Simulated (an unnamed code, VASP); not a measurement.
# ZnGa47O72 in two plane-wave programs

Wanted: the spread between two codes on one cell, functional and k mesh. The cell is taken from a series of runs on this material, whose earlier steps may have relaxed, scaled, displaced or heated it; both programs get it as it stands.

Method: plane waves, with VASP 6.6.1 beside it; PBE, in the unnamed code.

## 1. The starting structure

The cell holds 120 atoms: 47 Ga, 72 O and 1 Zn. Cell: a = 12.456 Å, b = 9.250 Å, c = 11.754 Å, α = 90.0°, β = 103.7°, γ = 90.0°. It derives from Ga2O3 (Ga2O3 (C2/m)). Nearest the centre at fractional (0.504, 0.667, 0.372): O97 at 0.06 Å, Ga39 at 1.87 Å, Ga24 at 1.87 Å, Zn120 at 1.97 Å, O98 at 2.82 Å, O106 at 2.96 Å, O82 at 2.96 Å, O100 at 2.99 Å.

## 2. The unnamed code: single point, PBE

The unnamed code runs on its PAW soft_1 files.

A single point takes one fixed geometry, so differences don't come from the geometry; what else differs is listed under the comparison.

File input.yaml:

```yaml
crystal:
  checkpoint: "../q0_M1.semirelax.run"
  host: checkpoint
basis:
  ecutwfc: 420
  xc_grid: 2
hamiltonian:
  xc: pbe
  pseudopotentials: { kind: paw, paw: { folder: soft_1 } }
kpoints:
  mp_grid: { grid: [1, 1, 1] }
magnetization:
  spin_polarized: true
  initial_magnetization: 1
  spin_locking: { lock_magnetization: hard }
scf:
  occupations: { method: fermi_dirac, width: 0.01 }
  max_iter: 100
output:
  forces: true
  charged_corrections:
    epsilon: [4.21, 4.32, 4.34]
    static_epsilon: [[11.66, 0.0, -0.38], [0.0, 12.04, 0.0], [-0.38, 0.0, 13.67]]
    defect_position: [0.504, 0.666667, 0.371655]
  eigenvalues: true
  eigenstates: { localisation: true }
  efg: {}
checkpoint:
  read: "../q0_M1.semirelax.run"
  write: "../q0_M1.semi.run"
  compress: false
  write_wavefunctions: false
  write_every: 100000
```

Launch:

```
$ dft run input.yaml --threads 32 --pin off --max-ram 131891MiB --backend cuda --events-out ev --progress --plain --runs-dir out
```

Numbers of over 12 decimals in the logs are rounded to 6 here.

Log:

```text
crystal.checkpoint: the structure is that of <dir>, a `relax` run, at its step 6: its result, under pbe at a charge of 0 e; 120 atoms read, 0 with a starting moment; crystal.structure_sha256 for this input is
Engine: dft, aarch64-unknown-linux-gnu
Pseudopotentials: kind: paw
Pseudopotential: Ga, paw, valence charge 13, recommended cutoff 420 eV (normal), soft_1/Ga.paw
Pseudopotential: O, paw, valence charge 6, recommended cutoff 420 eV (normal), soft_1/O.paw
Pseudopotential: Zn, paw, valence charge 12, recommended cutoff 420 eV (normal), soft_1/Zn.paw
Functional definition: PBE
  parameter kappa = 0.804
  parameter beta = 0.066725
  exchange = pbe_x(kappa = kappa, mu = beta*pi^2/3)
  correlation = pbe_c(beta = beta)
device memory: the entry about to start is reckoned to put 8.1 GiB on a device that reports 182.5 GiB free
GPU FFT provider: cuFFT
GPU libraries: cuBLAS 13.8.1, cuFFT 12.4.0, cuSOLVER 12.3.2
GPU matrix products: emulated (plane waves: as basis.precision tells), large ones in fixed point in workspaces of 1.00 GiB
Crystal: 120 atoms, lattice volume = 1315.757 Å³
Basis set: ecut = 420 eV, 25765 PW (Γ), exchange–correlation on 180×128×160 points (8 copies of the dense FFT grid, shifted against one another)
Bands: 648, of which v1, the nominal top of the filled ones, is band 528 counted from 1 (527 counted from 0)
Symmetry: 1 space group operations
Space group: P1 (ITA 1), of the structure as read, at distance tolerance 1.1e-4 Å
Magnetic group: BNS 1.1 (UNI 1), of the structure as read, at distance tolerance 1.1e-4 Å
k-points: 1
Non-local potential: Ga, projectors of the file, l = 0: 2, l = 1: 2, l = 2: 3, l = 3: 1
Non-local potential: O, projectors of the file, l = 0: 2, l = 1: 2, l = 2: 1
Non-local potential: Zn, projectors of the file, l = 0: 2, l = 1: 2, l = 2: 3, l = 3: 1
PAW form: soft (Blöchl's): semilocal exchange-correlation on the pseudo side does not see the compensation charge
PAW one-centre angular grid: Ga, 590 points (default); XC on 64 Gauss nodes
PAW one-centre angular grid: O, 110 points (default); XC on 64 Gauss nodes
PAW one-centre angular grid: Zn, 590 points (default); XC on 64 Gauss nodes
Initial density: read from a saved state, or passed on in memory by an earlier SCF of this step, an earlier step, the calling program or the single point that the run made first
Stability of the state it starts from, as read at its close in the collinear treatment: not read negative (Ritz values of 1 − χ₀K, real part plus size of imaginary part, from 0.91 to 1.1, by its mixing steps under no symmetry); read among states of the locked total moment alone; its run was given moments
Starting moments: Σ|m| = 1 μB on 120 of 120 sites; this step starts from the density that it was given
Initial wavefunctions: those read from a saved state, or passed on in memory by an earlier step or the calling program
GPU buffer pool allocated for 460800 grid points (all kernels)
GPU transforms: local potential and band sums: pruned to the plane-wave sphere, on 81×64×80
Functional: x = pbe(κ = 0.804, μ = 0.219515), c = pbe(β = 0.066725)
SCF iter   1: F=—  HF=-222013.400731 eV  |Δ(HF+E_count)|=         —  Δρ=3.05e-7 (↑2.13e-7 ↓3.05e-7)  dr2=2.54e-9  dr2_m=1.36e-10  M=1.000 μB ∫|m|=1.131 μB  Hψ=3178
preconditioner: auto → Resta (q_TF=auto, 2.630 Å⁻¹)  ε∞=4.7  [insulator: Δε(μ)=0.028 eV  Ē_g=17.316 eV  σ=0.010 eV  W_gap=0.61  n_scr=398 (ndim 8)  ℏωp=33.3 eV  f_vac=0.021  D(μ)=34.99/eV (n_scr^D=232)  ε∞_Penn≈4.7]
spin=Collinear: Resta preconditioning applied to the charge; magnetization (m = ρ↑ − ρ↓) channel mixes plain (no charge-response kernel on spin).
SCF iter   2: F=-222013.400731 eV  HF=-222013.400731 eV  |Δ(HF+E_count)|=  2.62e-10  Δρ=4.86e-7 (↑1.63e-7 ↓4.86e-7)  dr2=5.44e-9  dr2_m=6.10e-10  M=1.000 μB ∫|m|=1.131 μB  Hψ=1992
SCF 1 converged in 2 iterations: F = -222013.400731 eV  dr2 = 5.44e-9
  greatest PAW one-centre occupation: 0.998 electrons in one spin orbital (limit 2), on the Ga atom at site 42 (counted from 0), in its partial waves of l = 2
SCF converged after 2 iterations
Stability checked in part: among states of this total moment the steps that led to this state did not find it unstable. No probe was made; neither looks for a lower state of another moment (fixed_total_moment; see scf.lower_state_search)
Magnetization: 1.0000 μB (528.0000 up, 527.0000 down)
Absolute magnetization: 1.1300 μB (∫|ρ↑−ρ↓|, with the PAW one-centre terms)
Spin contamination: 0.0012 ħ² per cell (⟨S²⟩ above its minimum at these occupations)
Per-site moments (μB) at R_I (Å): [(-0.000148931, 0.805508), (-1.7637432141014183e-5, 0.810603), (5.724671364218971e-5, 0.811732), (-2.31027893852702e-5, 0.811429), (0.000227213, 0.765393), (2.6319469764171352e-5, 0.765046), (3.3513065674481725e-6, 0.766887), (-4.8769679084375226e-5, 0.765824), (0.000476923
Free energy (F): -222013.400731 eV
Harris-Foulkes:  -222013.400731 eV  (|F-HF|=3.55e-9)
Internal energy: -222013.389250 eV  (E = F + TS)
E sigma→0 (E₀):  -222013.394991 eV
Entropy (-TS):   -0.011481 eV (-0.096 meV/atom)
Fermi energy:    7.560666 (↑ 8.531047, ↓ 7.560577) eV
--- Per-component energies (eV) ---
  E_band       = -1726.205859
  E_kinetic    = 17532.309952
  E_local      = -86570.189273  (includes V_loc(G=0)·N_el)
  E_nonlocal   = 520.926924
  E_hartree    = 49710.473940
  E_xc         = -8119.108797
  E_vxc        = -9160.109874  (∫ρ·V_xc dr)
  E_paw        = -107679.535257  (= ΣΔE_a)
  E_vpaw       = -23470.138056  (= ΣTr[D̂ρ^β])
  E_aug_tail   = 0.045950  (compensation charges beyond the density's cutoff)
  E_ewald      = -87408.312689
  E_smearing   = -0.011481  (= −TS)
  E_closure    = 0.000000  (closes the sum)
  Σ components = -222013.400731   (vs F -222013.400731, Δ=0.00e0)
--- Forces (eV/Å), atoms counted from 1 ---
  atom   1  Ga    -0.00142956     0.00037484    -0.00220904
  atom   2  Ga     0.00318266     0.00165822     0.00388630
  atom   3  Ga     0.00463845     0.00244376    -0.00252727
  atom   4  Ga     0.00000958    -0.00175267    -0.00247637
  atom   5  Ga    -0.00104993    -0.00204796     0.00929844
  atom   6  Ga    -0.00065375     0.00011052     0.00093125
  [... 114 more lines of this table ...]
  max |Σ_I F_I| component: 4.99e-6 eV/Å
--- PAW observables at the nuclei: V_zz in 10²¹ V/m², potentials from the cell's mean, atoms counted from 1 ---
  atom   1  Ga V_zz =    +1.640561   η = 0.9050   by run symmetry: allowed
            electrostatic potential = -4132.716417 V   contact ρ = 191494.750182 e/Å³   contact ρ_s (e/Å³): all electrons -0.220318, valence -0.217677
  atom   2  Ga V_zz =    +2.791366   η = 0.1832   by run symmetry: allowed
            electrostatic potential = -4132.671840 V   contact ρ = 191494.806290 e/Å³   contact ρ_s (e/Å³): all electrons -0.003738, valence -0.003702
  atom   3  Ga V_zz =    +2.325949   η = 0.6453   by run symmetry: allowed
            electrostatic potential = -4132.689839 V   contact ρ = 191494.678108 e/Å³   contact ρ_s (e/Å³): all electrons -0.045400, valence -0.044807
  [... 234 more lines of this table ...]
--- Band table (eV) ---
  k-point 0 ↑: bands = ["-11.1037", "-10.8425", "-10.7683", "-10.7004", "-10.6530", "-10.4802", "-10.4674", "-10.4440", "-10.3671", "-10.3073", "-10.2908", "-10.2267", "-10.2222", "-10.2220", "-10.218
  k-point 0 ↓: bands = ["-11.0933", "-10.8349", "-10.7615", "-10.6800", "-10.6364", "-10.4655", "-10.4571", "-10.4283", "-10.3532", "-10.2946", "-10.2819", "-10.2156", "-10.2149", "-10.2104", "-10.208
```

Elapsed: 5.2 s, on 1 × NVIDIA GB200 with 32 threads of Arm Neoverse V2, shared host; peak memory 2.7 GiB.

## 3. VASP: single point, PBE

The same cell, functional, mesh and smearing now go to VASP, with its own data sets.

Lines of VASP's logs that name or quote its potential files are left out.

File INCAR:

```
SYSTEM = ZnGa47O72
PREC = Accurate
ENCUT = 520
EDIFF = 1E-06
NELM = 200
ISMEAR = -1
SIGMA = 0.01
LREAL = Auto
ALGO = Normal
GGA = PE
NBANDS = 624
ISPIN = 2
MAGMOM = -0 -0 0 -0 0 0 0 -0 -0 -0 0 -0 0 0 0 0 -0 -0 -0 -0 0 0 0 0 -0 -0 -0 -0 0 0 0 0 -0 -0 -0 0 0 0 0 0 -0 -0 -0 0 0 0 0 0 0.02 0.02 0 0.02 0 0 -0 0.01 0 0.02 0 0 0.01 0.02 0 -0 0 0 0 0.01 0 0 0 0 0.02 0.02 0 0.08 0 0 0 0.01 0 0.12 0 0 0.01 0.02 0 0.01 0 0 0 0.01 0 0.01 0 0 0.05 0.02 0 0.08 0 0 0 0 0 0.13 0 0 0.01 0.02 0 0.01 0 0 0 0 0 0.01 0 0.09
LORBIT = 11
LWAVE = .FALSE.
LCHARG = .FALSE.
ISIF = 2
NUPDOWN = 1
LASPH = .TRUE.
GGA_COMPAT = .FALSE.
NCORE = 4
```

File POSCAR:

```
ZnGa47O72
1.0
   12.4559539913      0.0000000000      0.0134573190
    0.0000000000      9.2496623056      0.0000000000
   -2.7954349481      0.0000000000     11.4171539369
Ga O Zn
47 72 1
Direct
    0.3418000000      0.9998400000      0.3421700000
    0.8418800000      0.1664400000      0.3432500000
[... 1 atom line left out ...]
    0.6594200000      0.9998700000      0.1576100000
[... 3 atom lines left out ...]
    0.5905200000      0.1665100000      0.3977500000
[... 3 atom lines left out ...]
    0.6595500000      0.0000600000      0.6576800000
[... 4 atom lines left out ...]
    0.3418200000      0.3331200000      0.3421800000
    0.8422200000      0.4996300000      0.3431200000
    0.1578600000      0.5010400000      0.1578300000
    0.6594000000      0.3330500000      0.1576300000
    0.4102300000      0.4992300000      0.1027200000
[... 2 atom lines left out ...]
    0.5921400000      0.5000700000      0.3982600000
[... 3 atom lines left out ...]
    0.6595900000      0.3329100000      0.6576700000
    0.4106000000      0.4991900000      0.6029000000
[... 3 atom lines left out ...]
    0.8422100000      0.8332600000      0.3431000000
    0.1578700000      0.8319100000      0.1578700000
    0.6591400000      0.6664200000      0.1579200000
    0.4102300000      0.8336300000      0.1027300000
[... 2 atom lines left out ...]
    0.5921900000      0.8330000000      0.3982500000
[... 3 atom lines left out ...]
    0.6593300000      0.6665000000      0.6570900000
    0.4106000000      0.8337400000      0.6028900000
[... 4 atom lines left out ...]
    0.5051400000      0.9993400000      0.3721000000
    0.4968700000      0.9999800000      0.1285100000
[... 11 atom lines left out ...]
    0.4972200000      0.0000800000      0.6299900000
[... 10 atom lines left out ...]
    0.5051500000      0.3336700000      0.3720800000
    0.4968500000      0.3329200000      0.1284100000
[... 1 atom line left out ...]
    0.3252200000      0.4930800000      0.2157600000
[... 2 atom lines left out ...]
    0.6751100000      0.4990000000      0.2821700000
[... 1 atom line left out ...]
    0.6629800000      0.5000500000      0.0547600000
    0.3336100000      0.4934300000      0.4478300000
[... 3 atom lines left out ...]
    0.4972500000      0.3328900000      0.6300100000
[... 6 atom lines left out ...]
    0.6647700000      0.4990300000      0.5557600000
[... 3 atom lines left out ...]
    0.5092100000      0.6665500000      0.3728400000
    0.4958800000      0.6664300000      0.1294500000
[... 1 atom line left out ...]
    0.3252500000      0.8398900000      0.2157800000
    0.8266000000      0.6664600000      0.2177200000
    0.1672300000      0.6664500000      0.2768500000
    0.6751200000      0.8339300000      0.2821500000
    0.1646500000      0.6664800000      0.0535200000
    0.6629600000      0.8328300000      0.0547700000
    0.3335100000      0.8394900000      0.4478200000
    0.8368000000      0.6664500000      0.4456000000
[... 2 atom lines left out ...]
    0.4961400000      0.6664700000      0.6271300000
[... 2 atom lines left out ...]
    0.8266800000      0.6664700000      0.7178000000
[... 1 atom line left out ...]
    0.6742400000      0.8329100000      0.7827800000
[... 1 atom line left out ...]
    0.6648000000      0.8339600000      0.5557600000
[... 2 atom lines left out ...]
    0.3414100000      0.6664200000      0.3422400000
```

File KPOINTS:

```
Automatic mesh
0
Gamma
1 1 1
0 0 0
```

PAW data sets: Ga_d, O and Zn (PBE family, release 64).

Launch:

```
$ mpirun -np 16 vasp_gam
```

Log:

```text
[banner, memory and clock lines left out]
running   16 mpi-ranks, on    1 nodes
[...]
LDA part: xc-table for (Slater+PW92), standard interpolation
 POSCAR, INCAR and KPOINTS ok, starting setup
[...]
entering main loop
       N       E                     dE             d eps       ncg     rms          rms(c)
DAV:   1     0.301806904579E+05    0.30181E+05   -0.39788E+05  2768   0.339E+03
DAV:   2     0.746667835419E+04   -0.22714E+05   -0.21642E+05  2496   0.949E+02
DAV:   3     0.424918199883E+03   -0.70418E+04   -0.65144E+04  3328   0.370E+02
DAV:   4    -0.741711696398E+03   -0.11666E+04   -0.11381E+04  3240   0.156E+02
[...]
DAV:  22    -0.709758263145E+03   -0.90087E-05   -0.54974E-05  2960   0.245E-02    0.237E-02
DAV:  23    -0.709758264034E+03   -0.88941E-06   -0.10814E-05  2728   0.171E-02    0.234E-02
DAV:  24    -0.709758263732E+03    0.30221E-06   -0.57388E-06  2080   0.688E-03
   1 F= -.70975826E+03 E0= -.70975242E+03  d E =-.116910E-01  mag=     1.0000
```

Hardware: 16 MPI ranks of AMD EPYC 9R45 (Zen 5), shared host.

From OUTCAR (step 3):

```text
 magnetization (x)
# of ion       s       p       d       tot
------------------------------------------
    1       -0.002  -0.002   0.002  -0.002
    2       -0.000  -0.000  -0.000  -0.000
    3       -0.000  -0.000   0.001  -0.000
    4       -0.000  -0.000   0.000  -0.000
    5       -0.000  -0.001   0.001  -0.000
    6       -0.000  -0.000   0.000  -0.000
[...]
118        0.000   0.006   0.000   0.006
  119        0.000   0.002   0.000   0.002
  120       -0.006  -0.004   0.095   0.086
--------------------------------------------------
tot         -0.011   0.761   0.118   0.868
```

The run ends at a pressure of 1.00 GPa, with forces up to 0.035 eV/Å.

## 4. Differences

Known differences besides the potentials themselves: VASP starts from the moments at which the unnamed code ended; the cutoff is 420 eV in the unnamed code and 520 eV in VASP (PREC = Accurate, projectors in real space); site moments are counted in spheres of each program's own size. Total energies have different zeros and are not compared.

Compared:

| quantity | unnamed code | VASP | difference |
| --- | --- | --- | --- |
| total moment, fixed by the input (μB) | 1.00 | 1.00 | 0.00 |
| moment on O106 (μB) | 0.13 | 0.12 | 0.00 |
| moment on O82 (μB) | 0.12 | 0.12 | 0.00 |
| moment on Zn120 (μB) | 0.09 | 0.09 | +0.01 |
| moment on O76 (μB) | 0.08 | 0.08 | 0.00 |
| moment on O100 (μB) | 0.08 | 0.08 | 0.00 |

The largest component of a force difference here is 28 meV/Å. VASP's last cycles still show a density residual of 2e-03, so its state may not be settled.

## 5. Summary of results

- difference in moment on Zn120 (single point, PBE): 0.0070 μB
- r.m.s. force difference (single point, PBE): 8.0 meV/Å

In words: The r.m.s. force difference is 8.0 meV/Å (single point, PBE), within the 12 meV/Å picked in this series as the mark of a large difference. Such differences can come from data sets, numerical settings and the points named under the comparisons, not from the functional's error against experiment.

[Lines on the potential files, build, host, timing and source positions are cut from VASP's logs without a mark.]

[Logs are printed without paths, hosts, clocks, repeated set-up lines and the standing remarks that a program may print on its own settings, such as how far it seeks lower states.]

[Hosts, paths, dates, database ids (printed as entryN), source tags and the programs' standing remarks are cut or masked in the printed files.]

[VASP runs that did not converge can be left out without a line of their own.]
